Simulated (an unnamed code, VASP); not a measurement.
# Te2Mo: VASP beside the unnamed code, part 2 of 2

Aim: how closely do two programs agree when they are given the same cell, functional and k mesh? The cell is taken from a series of runs on this material, whose earlier steps may have relaxed, scaled, displaced or heated it; both programs get it as it stands.

VASP 6.6.1 and the unnamed code.

So far: Starting point; VASP: single point, PBEsol, spin-orbit coupling.

**3. The unnamed code: single point, PBEsol, spin-orbit coupling**

Level of this step: the unnamed code beside VASP: Kohn-Sham DFT, plane waves, PBEsol, spin-orbit coupling (unnamed code).

The unnamed code runs on its fully relativistic PAW (standard-fr) files.

The same cell, functional, mesh and smearing now go to the unnamed code, which takes its cutoff from its data sets.

Input file input.yaml:

```yaml
crystal:
  lattice:
    - [3.4374183584, 0.0, 0.0]
    - [-1.7187091792, 2.9768916218, 0.0]
    - [0.0, 0.0, 57.1]
  atoms:
    - { symbol: Te, position: [0.3333333333, 0.6666666667, 0.351464236] }
    - { symbol: Mo, position: [0.6666666667, 0.3333333333, 0.3832459711] }
    - { symbol: Te, position: [0.3333333333, 0.6666666667, 0.4150962084] }
    - { symbol: Te, position: [0.6666666667, 0.3333333333, 0.4682248637] }
    - { symbol: Mo, position: [0.3333333333, 0.6666666667, 0.5] }
    - { symbol: Te, position: [0.6666666667, 0.3333333333, 0.5317751363] }
    - { symbol: Te, position: [0.3333333333, 0.6666666667, 0.5849037916] }
    - { symbol: Mo, position: [0.6666666667, 0.3333333333, 0.6167540289] }
    - { symbol: Te, position: [0.3333333333, 0.6666666667, 0.648535764] }
  periodic: [true, true, false]
kpoints:
  mp_grid: { grid: [6, 6, 1] }
  band_path:
    path:
      - [0.0, 0.0, 0.0]
      - [0.5, 0.0, 0.0]
      - [0.3333333333, 0.3333333333, 0.0]
      - [0.0833333333, 0.0, 0.0]
      - [0.2222222222, 0.2222222222, 0.0]
    npoints: 1
hamiltonian:
  xc: pbesol
scf:
  occupations: { method: fermi_dirac, width: 0.02 }
  n_extra_bands: 14
magnetization:
  noncollinear: true
  spin_orbit: true
output:
  eigenvalues: true
  forces: true
  stress: true
```

Command:

```console
> dft run input.yaml --threads 32 --pin off --max-ram 129024MiB --backend cuda --devices 1 --max-vram 157GiB --events-out ev --progress --plain --runs-dir out
```

Numbers of over 12 decimals in the logs are rounded to 6 here.

Log:

```text
scf.n_extra_bands = 14 over 138 filled bands (N_el = 138.0): the run solves 152 bands
GPUs: using 1 of 1 available (devices: 1).
Engine: dft, aarch64-unknown-linux-gnu
Pseudopotentials: kind: paw_fr
Pseudopotential: Te, paw_fr, valence charge 16, recommended cutoff 420 eV (normal), Te.paw#standard-fr
Pseudopotential: Mo, paw_fr, valence charge 14, recommended cutoff 420 eV (normal), Mo.paw#standard-fr
Functional definition: PBEsol
  exchange = pbesol_x
  correlation = pbesol_c
non-collinear run that drives no moment, with spin-orbit: no starting moment large enough to seed its density (crystal.atoms[].spin), no starting occupations that ask for one, no magnetisation constraint and no magnetic field, so the semilocal B_xc is pinned to zero
device memory: the entry about to start is reckoned to put 19.5 GiB on a device that reports 182.5 GiB free (of which the cap on the GPU budget leaves the run 157.0 GiB)
GPU FFT provider: cuFFT
GPU libraries: cuBLAS 13.8.1, cuFFT 12.4.0, cuSOLVER 12.3.2
GPU matrix products: emulated (plane waves: as basis.precision tells), large ones in fixed point in workspaces of 1.00 GiB
Crystal: 9 atoms, lattice volume = 584.294 Å³
Basis set: ecut = 420 eV, 11351 PW (Γ), exchange–correlation on 48×48×768 points (8 copies of the dense FFT grid, shifted against one another)
Bands: 152, of which v1, the nominal top of the filled ones, is band 138 counted from 1 (137 counted from 0)
Symmetry: 12 space group operations + 12 with time reversal
Magnetic group: BNS 187.210 (UNI 1440), of the structure as read, at distance tolerance 8.4e-5 Å
k-points: 7 of 36 (time reversal used)
Projection manifold: j_resolved (fully-relativistic pseudo-atomic orbitals)
Non-local potential: Te, projectors of the file, l = 0: 2, l = 1: 4, l = 2: 4, l = 3: 4
Non-local potential: Mo, projectors of the file, l = 0: 3, l = 1: 4, l = 2: 4, l = 3: 2
PAW form: soft (Blöchl's): semilocal exchange-correlation on the pseudo side does not see the compensation charge
PAW frozen core: Te, regenerated for the run's functional, and the local potential with it (the file was generated under x = pbe(κ = 0.804, μ = 0.219515), c = pbe(β = 0.066725))
PAW frozen core: Mo, regenerated for the run's functional, and the local potential with it (the file was generated under x = pbe(κ = 0.804, μ = 0.219515), c = pbe(β = 0.066725))
PAW one-centre angular grid: Te, 590 points (default); XC on 64 Gauss nodes
PAW one-centre angular grid: Mo, 590 points (default); XC on 64 Gauss nodes
Initial density: superposition of atomic densities (neutral atoms: chi_scale 0, normalization atom)
Initial wavefunctions: pseudopotential atomic-orbital guess
GPU buffer pool allocated for 221184 grid points (all kernels)
GPU transforms: local potential and band sums: pruned to the plane-wave sphere, on 24×24×384
Functional: x = pbesol(κ = 0.804, μ = 0.123457), c = pbesol(β = 0.046)
SCF iter   1: F=—  HF=-56125.304335 eV  |F-HF|=—  |Δ(HF+E_count)|=         —  Δρ=3.01e-2  dr2=6.93e0  dr2_m=0.00e0 (ungated)  ethr=3.10e-3  |M|=0.00e0 ∫|m|=0.00e0 μB  |m|>n=0.0e0 m-floor=0.0e0 τ_xc=0.0e0  β_m=0.30  ⟨swp⟩=12.1  Hψ=7313  notcnv=0
preconditioner: auto → Resta (q_TF=auto, 2.145 Å⁻¹)  ε∞=3.7  [insulator: Δε(μ)=0.672 eV  Ē_g=6.815 eV  σ=0.020 eV  W_gap=1.00  n_scr=80 (ndim 8)  ℏωp=11.3 eV  f_vac=0.633  D(μ)=0.00/eV (n_scr^D=0)  ε∞_Penn≈3.7  vacuum switching on, ρ_ref=3.4e-3 e/Å³]
spin=Noncollinear: Resta preconditioning applied to the charge; magnetization (m_x, m_y, m_z) channels mix plain (no charge-response kernel on spin).
SCF iter   2: F=—  HF=-56123.883148 eV  |F-HF|=—  |Δ(HF+E_count)|=    1.42e0  Δρ=1.49e-2  dr2=2.53e0  dr2_m=0.00e0 (ungated)  ethr=3.10e-3  |M|=0.00e0 ∫|m|=0.00e0 μB  |m|>n=0.0e0 m-floor=0.0e0 τ_xc=0.0e0  β_m=0.40  ⟨swp⟩=3.3  Hψ=2137  notcnv=0  defer=42
SCF iter   3: F=—  HF=-56123.339876 eV  |F-HF|=—  |Δ(HF+E_count)|=   5.43e-1  Δρ=9.17e-3  dr2=5.51e-1  dr2_m=0.00e0 (ungated)  ethr=1.83e-3  |M|=0.00e0 ∫|m|=0.00e0 μB  |m|>n=0.0e0 m-floor=0.0e0 τ_xc=0.0e0  β_m=0.55  ⟨swp⟩=3.0  Hψ=1643  notcnv=0  defer=42
SCF iter   4: F=—  HF=-56123.192134 eV  |F-HF|=—  |Δ(HF+E_count)|=   1.48e-1  Δρ=2.40e-3  dr2=2.98e-2  dr2_m=0.00e0 (ungated)  ethr=3.99e-4  |M|=0.00e0 ∫|m|=0.00e0 μB  |m|>n=0.0e0 m-floor=0.0e0 τ_xc=0.0e0  β_m=0.78  ⟨swp⟩=3.3  Hψ=2331  notcnv=0  defer=42
SCF iter   5: F=—  HF=-56123.191537 eV  |F-HF|=—  |Δ(HF+E_count)|=   5.98e-4  Δρ=1.31e-3  dr2=3.08e-2  dr2_m=0.00e0 (ungated)  ethr=2.16e-5  |M|=0.00e0 ∫|m|=0.00e0 μB  |m|>n=0.0e0 m-floor=0.0e0 τ_xc=0.0e0  β_m=0.61  ⟨swp⟩=4.9  Hψ=2644  notcnv=0  defer=42
SCF iter   6: F=—  HF=-56123.188409 eV  |F-HF|=—  |Δ(HF+E_count)|=   3.13e-3  Δρ=5.94e-4  dr2=4.58e-3  dr2_m=0.00e0 (ungated)  ethr=2.16e-5  |M|=0.00e0 ∫|m|=0.00e0 μB  |m|>n=0.0e0 m-floor=0.0e0 τ_xc=0.0e0  β_m=0.60  ⟨swp⟩=3.9  Hψ=1716  notcnv=0  defer=42
SCF iter   7: F=—  HF=-56123.186491 eV  |F-HF|=—  |Δ(HF+E_count)|=   1.92e-3  Δρ=1.75e-4  dr2=9.51e-4  dr2_m=0.00e0 (ungated)  ethr=3.32e-6  |M|=0.00e0 ∫|m|=0.00e0 μB  |m|>n=0.0e0 m-floor=0.0e0 τ_xc=0.0e0  β_m=0.62  ⟨swp⟩=4.1  Hψ=2761  notcnv=0  defer=44
SCF iter   8: F=—  HF=-56123.187135 eV  |F-HF|=—  |Δ(HF+E_count)|=   6.44e-4  Δρ=1.42e-4  dr2=7.98e-4  dr2_m=0.00e0 (ungated)  ethr=6.89e-7  |M|=0.00e0 ∫|m|=0.00e0 μB  |m|>n=0.0e0 m-floor=0.0e0 τ_xc=0.0e0  β_m=0.55  ⟨swp⟩=3.1  Hψ=1524  notcnv=0  defer=44
SCF iter   9: F=—  HF=-56123.187469 eV  |F-HF|=—  |Δ(HF+E_count)|=   3.34e-4  Δρ=7.35e-5  dr2=1.02e-4  dr2_m=0.00e0 (ungated)  ethr=5.78e-7  |M|=0.00e0 ∫|m|=0.00e0 μB  |m|>n=0.0e0 m-floor=0.0e0 τ_xc=0.0e0  β_m=0.72  ⟨swp⟩=2.6  Hψ=1393  notcnv=0  defer=44
SCF iter  10: F=—  HF=-56123.186286 eV  |F-HF|=—  |Δ(HF+E_count)|=   1.18e-3  Δρ=2.87e-5  dr2=3.44e-5  dr2_m=0.00e0 (ungated)  ethr=7.37e-8  |M|=0.00e0 ∫|m|=0.00e0 μB  |m|>n=0.0e0 m-floor=0.0e0 τ_xc=0.0e0  β_m=0.86  ⟨swp⟩=2.6  Hψ=1460  notcnv=0  defer=44
SCF iter  11: F=—  HF=-56123.187460 eV  |F-HF|=—  |Δ(HF+E_count)|=   1.17e-3  Δρ=6.75e-6  dr2=8.85e-7  dr2_m=0.00e0 (ungated)  ethr=2.49e-8  |M|=0.00e0 ∫|m|=0.00e0 μB  |m|>n=0.0e0 m-floor=0.0e0 τ_xc=0.0e0  β_m=0.78  ⟨swp⟩=3.0  Hψ=1619  notcnv=0  defer=44
SCF iter  12: F=—  HF=-56123.187460 eV  |F-HF|=—  |Δ(HF+E_count)|=   1.33e-8  Δρ=4.56e-6  dr2=4.46e-7  dr2_m=0.00e0 (ungated)  ethr=6.41e-10  |M|=0.00e0 ∫|m|=0.00e0 μB  |m|>n=0.0e0 m-floor=0.0e0 τ_xc=0.0e0  β_m=0.64  ⟨swp⟩=4.0  Hψ=2379  notcnv=0  defer=44
SCF iter  13: F=-56123.187460 eV  HF=-56123.187460 eV  |F-HF|=5.30e-8  |Δ(HF+E_count)|=   8.28e-9  Δρ=2.11e-6  dr2=8.37e-8  dr2_m=0.00e0 (ungated)  ethr=7.25e-11  |M|=0.00e0 ∫|m|=0.00e0 μB  |m|>n=0.0e0 m-floor=0.0e0 τ_xc=0.0e0  ⟨swp⟩=16.7  Hψ=6721  notcnv=0
SCF 1 converged in 13 iterations: F = -56123.187460 eV  dr2 = 8.37e-8
  greatest PAW one-centre occupation: 0.999 electrons in one spin orbital (limit 2), on the Mo atom at site 4 (counted from 0), in its partial waves of l = 0
device memory: the entry about to start is reckoned to put 10.1 GiB on a device that reports 182.5 GiB free (of which the cap on the GPU budget leaves the run 157.0 GiB)
NSCF: frozen V_eff on 5 k-points
SCF converged after 13 iterations
Magnetization: |M| = 0.0000 μB,  M = (+0.0000, +0.0000, +0.0000) μB
Absolute magnetization: 0.0000 μB (∫|m|)
  site 0: m = (+0.0000, +0.0000, +0.0000) μB, |m| = 0.0000 μB  (R = 1.11 Å)
  site 1: m = (+0.0000, +0.0000, +0.0000) μB, |m| = 0.0000 μB  (R = 1.11 Å)
  site 2: m = (+0.0000, +0.0000, +0.0000) μB, |m| = 0.0000 μB  (R = 1.11 Å)
  site 3: m = (+0.0000, +0.0000, +0.0000) μB, |m| = 0.0000 μB  (R = 1.11 Å)
  site 4: m = (+0.0000, +0.0000, +0.0000) μB, |m| = 0.0000 μB  (R = 1.11 Å)
  site 5: m = (+0.0000, +0.0000, +0.0000) μB, |m| = 0.0000 μB  (R = 1.11 Å)
  site 6: m = (+0.0000, +0.0000, +0.0000) μB, |m| = 0.0000 μB  (R = 1.11 Å)
  site 7: m = (+0.0000, +0.0000, +0.0000) μB, |m| = 0.0000 μB  (R = 1.11 Å)
  site 8: m = (+0.0000, +0.0000, +0.0000) μB, |m| = 0.0000 μB  (R = 1.11 Å)
Free energy (F): -56123.187460 eV
Harris-Foulkes:  -56123.187460 eV  (|F-HF|=5.30e-8)
Internal energy: -56123.187460 eV  (E = F + TS)
E sigma→0 (E₀):  -56123.187460 eV
Fermi energy:    -4.233318 eV
--- Per-component energies (eV) ---
  E_band       = -4085.576903
  E_kinetic    = 2426.520674
  E_local      = -1312085.453809  (includes V_loc(G=0)·N_el)
  E_nonlocal   = -1406.382632
  E_hartree    = 655511.662986
  E_xc         = -1295.590407
  E_vxc        = -1320.864881  (∫ρ·V_xc dr)
  E_paw        = -36963.829699  (= ΣΔE_a)
  E_vpaw       = -2722.537148  (= ΣTr[D̂ρ^β])
  E_aug_tail   = -0.000973  (compensation charges beyond the density's cutoff)
  E_ewald      = 637686.984836
  E_core_change = 2.901565  (= ΣΔE_core)
  E_smearing   = -0.000000  (= −TS)
  E_closure    = -0.000000  (closes the sum)
  Σ components = -56123.187460   (vs F -56123.187460, Δ=0.00e0)
--- Forces (eV/Å), atoms counted from 1 ---
  atom   1  Te    -0.00000000     0.00000000    -0.13169329
  atom   2  Mo     0.00000000    -0.00000000    -0.08845547
  atom   3  Te     0.00000000     0.00000000    -0.03394688
  atom   4  Te     0.00000000    -0.00000000    -0.00154926
  atom   5  Mo     0.00000000     0.00000000     0.00000000
  atom   6  Te     0.00000000    -0.00000000     0.00154926
  atom   7  Te     0.00000000     0.00000000     0.03394688
  atom   8  Mo     0.00000000    -0.00000000     0.08845547
  atom   9  Te    -0.00000000     0.00000000     0.13169329
  max |Σ_I F_I| component: 4.16e-17 eV/Å
--- 2D stress c σ (N/m, compression-positive) ---
        7.402606       0.000000       0.000000
       -0.000000       7.402606       0.000000
        0.000000       0.000000       0.000000
  P = ½ c Tr σ = 7.4026 N/m
--- Band table (eV; the first three rows and the last of 7) ---
[... rows of the band table ...]
  ° read free of the cell's end (the report's vacuum.weakly_bound_levels)
```

Run time: 3.1 s. Hardware: 1 × NVIDIA GB200 with 32 threads of Arm Neoverse V2, shared host; peak memory 1.7 GiB.

Reading the cycles: dr2 is the Hartree energy of the density residual (eV), the measure of convergence; HF is the Harris–Foulkes estimate of the energy, which meets the free energy F at convergence.

**4. Differences**

Known differences besides the potentials themselves: spin-orbit coupling enters by fully relativistic files in the unnamed code and inside the spheres in VASP; the unnamed code cuts the interaction across the vacuum, VASP repeats the sheet with a dipole correction (LDIPOL); the data sets hold 138 valence electrons in the unnamed code (on its fully relativistic PAW (standard-fr) files) and 78 in VASP; the cutoff is 420 eV in the unnamed code and 400 eV in VASP; the unnamed code makes its cores anew for this functional, VASP keeps those of its PBE data sets. Total energies have different zeros and are not compared.

Compared:

| quantity | unnamed code | VASP | difference |
| --- | --- | --- | --- |
| gap on the k mesh (eV) | 0.667 | 0.660 | +0.007 |

Forces (eV/Å; atoms numbered as in POSCAR):

| atom | unnamed code x, y, z | VASP x, y, z |
| --- | --- | --- |
| Te1 | 0.000, 0.000, -0.132 | 0.000, 0.000, -0.168 |
| Te2 | 0.000, 0.000, -0.034 | 0.000, 0.000, 0.005 |
| Te3 | 0.000, 0.000, -0.002 | 0.000, 0.000, -0.040 |
| Te4 | 0.000, 0.000, 0.002 | 0.000, 0.000, 0.040 |
| Te5 | 0.000, 0.000, 0.034 | 0.000, 0.000, -0.005 |
| Te6 | 0.000, 0.000, 0.132 | 0.000, 0.000, 0.168 |
| Mo7 | 0.000, 0.000, -0.088 | 0.000, 0.000, -0.089 |
| Mo8 | 0.000, 0.000, 0.000 | 0.000, 0.000, 0.000 |
| Mo9 | 0.000, 0.000, 0.088 | 0.000, 0.000, 0.089 |

The forces differ by 18 meV/Å r.m.s., which is 33.6 % of the r.m.s. force of 0.053 eV/Å (both taken over all components). A gap on the mesh is an upper bound, since the band edges may lie between its points. Where the cell holds vacuum, a pressure given here is an average over it and none of the material.

**5. Outcome**

```json
{"r.m.s. force difference (single point, PBEsol, spin-orbit coupling)": "18 meV/Å"}
```

What this shows: The r.m.s. force difference is 18 meV/Å (single point, PBEsol, spin-orbit coupling), beyond the 12 meV/Å picked in this series as the mark of a large difference. The data sets hold unlike numbers of valence electrons (138 in the unnamed code and 78 in VASP), so part of the differences may come from the potentials. What causes the difference of the single point, PBEsol, spin-orbit coupling pair stays open here. How closely two codes agree says nothing of how well the functional describes the real material.

[Lines on the potential files, build, host, timing and source positions are cut from VASP's logs without a mark.]

[Logs are printed without paths, hosts, clocks, repeated set-up lines and the standing remarks that a program may print on its own settings, such as how far it seeks lower states.]

[Hosts, paths, dates, database ids (printed as entryN), source tags and the programs' standing remarks are cut or masked in the printed files.]

[VASP runs that did not converge can be left out without a line of their own.]
